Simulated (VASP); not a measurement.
**Quasiparticle energies of ZnSe (Stilleite) in VASP**

How does the gap of ZnSe (Stilleite) change from the starting functional to GW? The cell is of the zinc-blende type, one of the forms listed for this formula. The start is a cell from a database of measured crystal structures.

Program: VASP 6.6.1. Level of theory: PBE; plane waves and PAW (Zn_GW, Se_GW), in the first sound run; inputs show where later runs differ. Results are calculated unless marked as measured.

## Step 1: Set-up

It takes space group F-43m (No. 216, cubic). Conventional cell: a = 5.668 Å, b = 5.668 Å, c = 5.668 Å, α = 90.00°, β = 90.00°, γ = 90.00°. Zn has 4 Se at 2.45 Å nearest. Nearest to Se lie 4 Zn at 2.45 Å. Farther neighbours and most contacts between anions are not listed.

Coordinates:

```xyz
2
Lattice="0.0000 2.8338 2.8338 2.8338 0.0000 2.8338 2.8338 2.8338 0.0000" Properties=species:S:1:pos:R:3 pbc="T T T"
Zn    0.0000    0.0000    0.0000
Se    1.4169    1.4169    1.4169
```

## Step 2: Ground state, k-mesh 4×4×4

The orbitals come from a self-consistent PBE run with a tight EDIFF and a narrow smearing. KPOINTS_OPT adds the bands along a path, which shows whether the mesh holds the band edges.

Input file INCAR:

```
SYSTEM = ZnSe
PREC = Accurate
ENCUT = 350
EDIFF = 1E-08
NELM = 100
ISMEAR = 0
SIGMA = 0.01
LREAL = .FALSE.
ALGO = Normal
GGA = PE
NBANDS = 15
LORBIT = 11
LWAVE = .TRUE.
LCHARG = .FALSE.
KPAR = 8
```

Input file POSCAR:

```
ZnSe
1.0
    0.0000000000      2.8338000000      2.8338000000
    2.8338000000      0.0000000000      2.8338000000
    2.8338000000      2.8338000000      0.0000000000
Zn Se
1 1
Direct
    0.0000000000      0.0000000000      0.0000000000
    0.2500000000      0.2500000000      0.2500000000
```

Input file KPOINTS:

```
Automatic mesh
0
Gamma
4 4 4
0 0 0
```

Input file KPOINTS_OPT:

```
Line mode
12
Line-mode
Reciprocal
  0.00000000   0.00000000   0.00000000 GAMMA
  0.50000000   0.00000000   0.50000000 X

  0.50000000   0.00000000   0.50000000 X
  0.50000000   0.25000000   0.75000000 W

  0.50000000   0.25000000   0.75000000 W
  0.37500000   0.37500000   0.75000000 K

  0.37500000   0.37500000   0.75000000 K
  0.00000000   0.00000000   0.00000000 GAMMA

  0.00000000   0.00000000   0.00000000 GAMMA
  0.50000000   0.50000000   0.50000000 L

  0.50000000   0.50000000   0.50000000 L
  0.62500000   0.25000000   0.62500000 U

  0.62500000   0.25000000   0.62500000 U
  0.50000000   0.25000000   0.75000000 W

  0.50000000   0.25000000   0.75000000 W
  0.50000000   0.50000000   0.50000000 L

  0.50000000   0.50000000   0.50000000 L
  0.37500000   0.37500000   0.75000000 K

  0.62500000   0.25000000   0.62500000 U
  0.50000000   0.00000000   0.50000000 X
```

The projector-augmented-wave data sets are Zn_GW and Se_GW (PBE family, release 64).

On the command line:

```console
$ mpirun -np 8 vasp_std
```

Output:

```text
[banner, memory and clock lines left out]
running    8 mpi-ranks, on    1 nodes
 distrk:  each k-point on    1 cores,    8 groups
 distr:  one band on    1 cores,    1 groups

 POSCAR found type information on POSCAR ZnSe
 POSCAR found :  2 types and       2 ions
|                                                                             |
|           W    W    AA    RRRRR   N    N  II  N    N   GGGG   !!!           |
|           W    W   A  A   R    R  NN   N  II  NN   N  G    G  !!!           |
|           W    W  A    A  R    R  N N  N  II  N N  N  G       !!!           |
|           W WW W  AAAAAA  RRRRR   N  N N  II  N  N N  G  GGG   !            |
|           WW  WW  A    A  R   R   N   NN  II  N   NN  G    G                |
|           W    W  A    A  R    R  N    N  II  N    N   GGGG   !!!           |
|                                                                             |
|     For optimal performance we recommend to set                             |
|       NCORE = 2 up to number-of-cores-per-socket                            |
|     NCORE specifies how many cores store one orbital (NPAR=cpu/NCORE).      |
|     This setting can greatly improve the performance of VASP for DFT.       |
|     The default, NCORE=1 might be grossly inefficient on modern             |
|     multi-core architectures or massively parallel machines. Do your        |
|     Unfortunately you need to use the default for GW and RPA                |
|     calculations (for HF NCORE is supported but not extensively tested      |
|     yet).                                                                   |
|                                                                             |

 LDA part: xc-table for (Slater+PW92), standard interpolation
 POSCAR, INCAR and KPOINTS ok, starting setup
 FFT: planning ... GRIDC
 FFT: planning ... GRID_SOFT
 FFT: planning ... GRID
 WAVECAR not read
 entering main loop
       N       E                     dE             d eps       ncg     rms          rms(c)
DAV:   1     0.109162078853E+03    0.10916E+03   -0.68600E+03   240   0.160E+03
DAV:   2     0.553189418449E+00   -0.10861E+03   -0.10214E+03   254   0.272E+02
DAV:   3    -0.617673466762E+01   -0.67299E+01   -0.66788E+01   385   0.713E+01
DAV:   4    -0.626282883055E+01   -0.86094E-01   -0.86079E-01   248   0.661E+00
DAV:   5    -0.626695824386E+01   -0.41294E-02   -0.41293E-02   400   0.164E+00    0.256E+00
DAV:   6    -0.598400366899E+01    0.28295E+00   -0.70452E-01   359   0.496E+01    0.128E+00
DAV:   7    -0.595656130031E+01    0.27442E-01   -0.20484E-01   348   0.106E+01    0.587E-01
DAV:   8    -0.595486992780E+01    0.16914E-02   -0.94290E-03   374   0.361E+00    0.278E-01
DAV:   9    -0.595533856629E+01   -0.46864E-03   -0.24372E-03   344   0.489E-01    0.266E-02
DAV:  10    -0.595540960923E+01   -0.71043E-04   -0.12486E-04   351   0.222E-01    0.112E-02
DAV:  11    -0.595543090793E+01   -0.21299E-04   -0.33196E-05   275   0.731E-02    0.233E-03
DAV:  12    -0.595543192213E+01   -0.10142E-05   -0.11479E-06   326   0.122E-02    0.946E-04
DAV:  13    -0.595543222592E+01   -0.30379E-06   -0.24118E-07   289   0.324E-03    0.248E-04
DAV:  14    -0.595543222986E+01   -0.39415E-08   -0.13168E-08   263   0.271E-03
   1 F= -.59554322E+01 E0= -.59554322E+01  d E =-.544422E-67
 Start KPOINTS_OPT (optional k-point list driver)
k-point batch [1-8\120]
       N       E                     dE             ncg
DAV:   1     0.594189001828E+03   -0.46087E+03      240
DAV:   2    -0.324047063114E+03   -0.91824E+03      275
DAV:   3    -0.383789064988E+03   -0.59742E+02      320
DAV:   4    -0.385304639403E+03   -0.15156E+01      335
DAV:   5    -0.385335784581E+03   -0.31145E-01      328
DAV:   6    -0.385336140304E+03   -0.35572E-03      335
DAV:   7    -0.385336144802E+03   -0.44985E-05      342
DAV:   8    -0.385336144856E+03   -0.53851E-07      328
DAV:   9    -0.385336144857E+03   -0.80308E-09      260
[...]
k-point batch [113-120\120]
       N       E                     dE             ncg
DAV:   1     0.465987429554E+03   -0.35932E+04      247
DAV:   2    -0.408311025696E+03   -0.87430E+03      275
DAV:   3    -0.458907657708E+03   -0.50597E+02      380
DAV:   4    -0.459560577399E+03   -0.65292E+00      276
DAV:   5    -0.459575975297E+03   -0.15398E-01      387
DAV:   6    -0.459576137776E+03   -0.16248E-03      283
DAV:   7    -0.459576140728E+03   -0.29519E-05      387
DAV:   8    -0.459576140754E+03   -0.25623E-07      318
DAV:   9    -0.459576140754E+03   -0.43030E-09      267
 writing wavefunctions
```

Wall time 2.6 s (8 MPI ranks of Intel Xeon 6975P-C (Granite Rapids), shared host); peak memory 1 GiB; 16 s of CPU time.

Lines that name or quote the potential files are left out of all logs, and their timing lines are given in words.

Parts of OUTCAR (step 2):

```text
ion  position               nearest neighbor table
   1  0.000  0.000  0.000-   2 2.45   2 2.45   2 2.45   2 2.45
   2  0.250  0.250  0.250-   1 2.45   1 2.45   1 2.45   1 2.45

  LATTYP: Found a face centered cubic cell.
 ALAT       =     5.6676000000

 Subroutine GETGRP returns: Found 24 space group operations
 (whereof 24 operations were pure point group operations)

The static configuration has the point symmetry T_d .

 Found      8 irreducible k-points:

   k-points           NKPTS =      8   k-points in BZ     NKDIM =      8   number of bands    NBANDS=     15

   dimension x,y,z NGX =    24 NGY =   24 NGZ =   24
   dimension x,y,z NGXF=    48 NGYF=   48 NGZF=   48

   ENCUT  =  350.0 eV  25.72 Ry    5.07 a.u.   6.11  6.11  6.11*2*pi/ulx,y,z

   NELECT =      18.0000    total number of electrons

 k-points in reciprocal lattice and weights: Automatic mesh
   0.00000000  0.00000000  0.00000000       0.016
   0.25000000  0.00000000  0.00000000       0.125
   0.50000000  0.00000000  0.00000000       0.062
   0.25000000  0.25000000  0.00000000       0.094
   0.50000000  0.25000000  0.00000000       0.375
  -0.25000000  0.25000000  0.00000000       0.188
   0.50000000  0.50000000  0.00000000       0.047
  -0.25000000  0.50000000  0.25000000       0.094

 average (electrostatic) potential at core
       1 -65.3349       2 -54.8744

 E-fermi :   2.7971

 k-point     1 :       0.0000    0.0000    0.0000
  band No.  band energies     occupation
    ...
      5      -3.5255      2.00000
      6      -3.5255      2.00000
      7       2.6760      2.00000
      8       2.6760      2.00000
      9       2.6760      2.00000
     10       3.9417      0.00000
     11       8.4535      0.00000
     12       8.4535      0.00000
     13       8.4536      0.00000
     14      12.5881      0.00000
    ...

 k-point     2 :       0.2500    0.0000    0.0000
  band No.  band energies     occupation
    ...
      5      -3.5253      2.00000
      6      -3.5253      2.00000
      7      -0.3808      2.00000
      8       2.1974      2.00000
      9       2.1974      2.00000
     10       5.4013      0.00000
     11       9.0858      0.00000
     12       9.0859      0.00000
     13       9.2265      0.00000
     14      13.0933      0.00000
    ...

 k-point     3 :       0.5000    0.0000    0.0000
  band No.  band energies     occupation
    ...
      5      -3.5064      2.00000
      6      -3.3645      2.00000
      7      -2.5635      2.00000
      8       1.8054      2.00000
      9       1.8054      2.00000
     10       5.1964      0.00000
     11       9.0343      0.00000
     12       9.0343      0.00000
     13      11.2354      0.00000
     14      13.6321      0.00000
    ...

  Total        0.6925657      0.6925657      0.6925657      0.0000000      0.0000000      0.0000000
  in kB       24.3800169     24.3800169     24.3800169      0.0000000      0.0000000      0.0000000
  external PRESSURE =      24.3800169 kB  Pullay stress =       0.0000000 kB

  energy-cutoff  :      350.00
  volume of cell :       45.51
      direct lattice vectors                 reciprocal lattice vectors
     0.000000000  2.833800000  2.833800000    -0.176441527  0.176441527  0.176441527
     2.833800000  0.000000000  2.833800000     0.176441527 -0.176441527  0.176441527
     2.833800000  2.833800000  0.000000000     0.176441527  0.176441527 -0.176441527

 POSITION                                       TOTAL-FORCE (eV/Angst)
 -----------------------------------------------------------------------------------
      0.00000      0.00000      0.00000         0.000000      0.000000      0.000000
      1.41690      1.41690      1.41690        -0.000000     -0.000000     -0.000000
 -----------------------------------------------------------------------------------
    total drift:                               -0.000001     -0.000001      0.000000

  FREE ENERGIE OF THE ION-ELECTRON SYSTEM (eV)
  ---------------------------------------------------
  free  energy   TOTEN  =        -5.9554322299 eV

  energy  without entropy=       -5.9554322299  energy(sigma->0) =       -5.95543223

 total charge
# of ion       s       p       d       tot
------------------------------------------
    1        0.507   0.438   9.763  10.708
    2        1.417   2.401   0.029   3.847
--------------------------------------------------
tot          1.923   2.839   9.792  14.554

[... 3 further parts left out ...]
```

Numbers from this step:

```yaml
free_energy_toten: -5.955 eV
fermi_energy: 2.797 eV
pressure: 2.438 GPa
least_gap_on_mesh_and_path: 1.266 eV
least_direct_gap_on_mesh_and_path: 1.266 eV
```

The highest empty bands on the path are converged less tightly, to about 0.1 eV. Electronic bands along the path, in eV, zero at the valence-band top; v1 is the highest filled band, c1 the lowest empty one:

```csv
point,v4,v3,v2,v1,c1,c2,c3,c4
Γ,-6.20,0.00,0.00,0.00,1.27,5.78,5.78,5.78
0.45 of the way,-6.18,-2.62,-1.10,-1.10,3.85,4.13,7.68,7.68
X,-6.02,-4.77,-2.19,-2.19,2.96,3.44,10.73,11.22
0.55 of the way,-5.95,-4.73,-2.53,-2.48,4.01,4.41,8.93,9.10
W,-5.90,-4.70,-2.77,-2.67,5.47,5.54,6.94,7.69
0.45 of the way,-5.92,-4.71,-2.98,-2.23,4.43,5.61,7.70,8.32
K,-5.93,-4.73,-3.10,-1.80,3.56,5.58,9.03,9.24
0.45 of the way,-6.17,-3.60,-1.98,-0.60,3.91,6.14,6.54,6.81
Γ,-6.20,0.00,0.00,0.00,1.27,5.78,5.78,5.78
0.45 of the way,-6.20,-2.75,-0.42,-0.42,2.71,6.31,6.36,6.36
L,-6.04,-5.24,-0.87,-0.87,2.52,6.36,6.36,8.56
0.45 of the way,-6.01,-5.02,-2.06,-1.19,3.66,5.80,7.21,8.43
U,-5.93,-4.73,-3.10,-1.80,3.56,5.58,9.03,9.24
0.45 of the way,-5.92,-4.71,-3.02,-2.12,4.19,5.60,7.95,8.50
W,-5.90,-4.70,-2.77,-2.67,5.47,5.54,6.94,7.69
0.45 of the way,-5.98,-4.86,-2.56,-1.58,4.38,5.51,7.36,8.84
L,-6.04,-5.24,-0.87,-0.87,2.52,6.36,6.36,8.56
0.45 of the way,-6.01,-5.02,-2.06,-1.19,3.66,5.80,7.21,8.43
K,-5.93,-4.73,-3.10,-1.80,3.56,5.58,9.03,9.24
jump to U,-5.93,-4.73,-3.10,-1.80,3.56,5.58,9.03,9.24
0.45 of the way,-5.98,-4.75,-2.63,-2.07,3.26,4.16,9.85,10.36
X,-6.02,-4.77,-2.19,-2.19,2.96,3.44,10.73,11.22
```

Of the projections kept (Zn, Se), the largest for each band there; the rest of the weight can lie on other orbitals:

```csv
point,v4,v3,v2,v1,c1,c2,c3,c4
Γ,Zn 1.00,Se 0.79,Se 0.79,Se 0.79,Zn 0.54,Zn 0.73,Zn 0.73,Zn 0.73
X,Zn 0.97,Zn 0.66,Se 0.74,Se 0.74,Zn 0.63,Zn 0.65,Se 0.80,Zn 0.52
W,Zn 0.97,Zn 0.56,Se 0.65,Se 0.73,Se 0.71,Se 0.53,Zn 0.66,Zn 0.52
K,Zn 0.97,Zn 0.57,Se 0.68,Se 0.74,Zn 0.64,Se 0.58,Se 0.65,Se 0.51
Γ,Zn 1.00,Se 0.79,Se 0.79,Se 0.79,Zn 0.54,Zn 0.73,Zn 0.73,Zn 0.73
L,Zn 0.98,Se 0.56,Se 0.76,Se 0.76,Zn 0.65,Zn 0.64,Zn 0.64,Se 0.78
```

The cell has a gap of 1.27 eV on mesh and path and a pressure of +2.4 GPa, which holds the misfit of the given cell and coordinates with this functional, and any error of cutoff, mesh and data sets. Spin-orbit coupling is left out, which can shift or reorder these edges.

## Step 3: Empty bands, k-mesh 4×4×4

ALGO = Exact makes the empty bands from the converged ground state in one step. LOPTICS writes the k-derivatives of the orbitals (WAVEDER), which give the long-wavelength limit of the screening.

Input file INCAR:

```
SYSTEM = ZnSe
PREC = Accurate
ENCUT = 350
ISMEAR = 0
SIGMA = 0.01
LREAL = .FALSE.
GGA = PE
NBANDS = 104
ALGO = Exact
NELM = 1
LWAVE = .TRUE.
LCHARG = .FALSE.
LOPTICS = .TRUE.
NEDOS = 1000
CSHIFT = 0.1
```

POSCAR is that of step 2.

KPOINTS is that of step 2.

On the command line:

```console
$ mpirun -np 8 vasp_std
```

Output:

```text
[banner, memory and clock lines left out]
running    8 mpi-ranks, on    1 nodes
 distrk:  each k-point on    8 cores,    1 groups
 distr:  one band on    1 cores,    8 groups

 POSCAR found type information on POSCAR ZnSe
 POSCAR found :  2 types and       2 ions
 [... a notice as in an earlier step ...]

 LDA part: xc-table for (Slater+PW92), standard interpolation
 found WAVECAR, reading the header
  number of bands has changed, file:    15 present:   104
  trying to continue reading WAVECAR, but it might fail
 POSCAR, INCAR and KPOINTS ok, starting setup
 FFT: planning ... GRIDC
 FFT: planning ... GRID_SOFT
 FFT: planning ... GRID
 reading WAVECAR
 random initialization beyond band           15
 the WAVECAR file was read successfully
 initial charge from wavefunction
 entering main loop
       N       E                     dE             d eps       ncg     rms          rms(c)
DIA:   1    -0.595543224081E+01   -0.59554E+01    0.00000E+00     0   0.000E+00
   1 F= -.59554322E+01 E0= -.59554322E+01  d E =-.274935E-19
 writing wavefunctions
 optical routines
 imaginary and real dielectric function
 recalculating local potential from charge density
 direction            1
 direction            2
 direction            3
```

It took 1.8 s on 8 MPI ranks; peak memory 0.96 GiB.

From OUTCAR (step 3):

```text
The static configuration has the point symmetry T_d .

 Found      8 irreducible k-points:

   k-points           NKPTS =      8   k-points in BZ     NKDIM =      8   number of bands    NBANDS=    104

   NELECT =      18.0000    total number of electrons

 E-fermi :   2.7366

 k-point     1 :       0.0000    0.0000    0.0000
  band No.  band energies     occupation
    ...
      5      -3.5254      2.00000
      6      -3.5254      2.00000
      7       2.6760      2.00000
      8       2.6760      2.00000
      9       2.6760      2.00000
     10       3.9417      0.00000
     11       8.4535      0.00000
     12       8.4535      0.00000
     13       8.4536      0.00000
     14      12.5881      0.00000
    ...

 k-point     2 :       0.2500    0.0000    0.0000
  band No.  band energies     occupation
    ...
      5      -3.5252      2.00000
      6      -3.5252      2.00000
      7      -0.3808      2.00000
      8       2.1974      2.00000
      9       2.1974      2.00000
     10       5.4013      0.00000
     11       9.0858      0.00000
     12       9.0859      0.00000
     13       9.2265      0.00000
     14      13.0933      0.00000
    ...

  Total        0.6905909      0.6905909      0.6905909     -0.0000000      0.0000000     -0.0000000
  in kB       24.3104986     24.3104986     24.3104986     -0.0000000      0.0000000     -0.0000000
  external PRESSURE =      24.3104986 kB  Pullay stress =       0.0000000 kB

  FREE ENERGIE OF THE ION-ELECTRON SYSTEM (eV)
  ---------------------------------------------------
  free  energy   TOTEN  =        -5.9554322408 eV

  energy  without entropy=       -5.9554322408  energy(sigma->0) =       -5.95543224

 plasma frequency squared (from intraband transitions) (eV^2)
  --------------------------------------------------------------------------------------
       0.000       0.000      -0.000
       0.000       0.000       0.000
      -0.000       0.000       0.000

[... 8 parts as in an earlier step ...]

[... 5 further parts left out ...]
```

The gap is read on the k-mesh alone, so it is an upper bound where the band edges lie off the mesh.

A gap read on the k-mesh alone can miss the band edges.

This step gave:

```
gap on the k-mesh              : 1.266 eV
least direct gap on the k-mesh : 1.266 eV
```

WAVECAR now holds 104 bands for 18 electrons. Its independent-particle dielectric tensor has xx, yy, zz = 14.9, 14.9, 14.9 on this mesh, which isn't tested for convergence in mesh or bands and lacks local fields.

(Continued in part 2 of 3.)

[Lines on the potential files, build, host, timing and source positions are cut from VASP's logs without a mark.]

[Logs are printed without paths, hosts, clocks, repeated set-up lines and the standing remarks that a program may print on its own settings, such as how far it seeks lower states.]

[Hosts, paths, dates, database ids (printed as entryN), source tags and the programs' standing remarks are cut or masked in the printed files.]

[Pressures printed for these runs are not shown converged in the cutoff: they can be off by several GPa and have the wrong sign.]

[In band tables of VASP the shares of atoms and orbitals are scaled to a sum of 1 inside the atoms' spheres.]
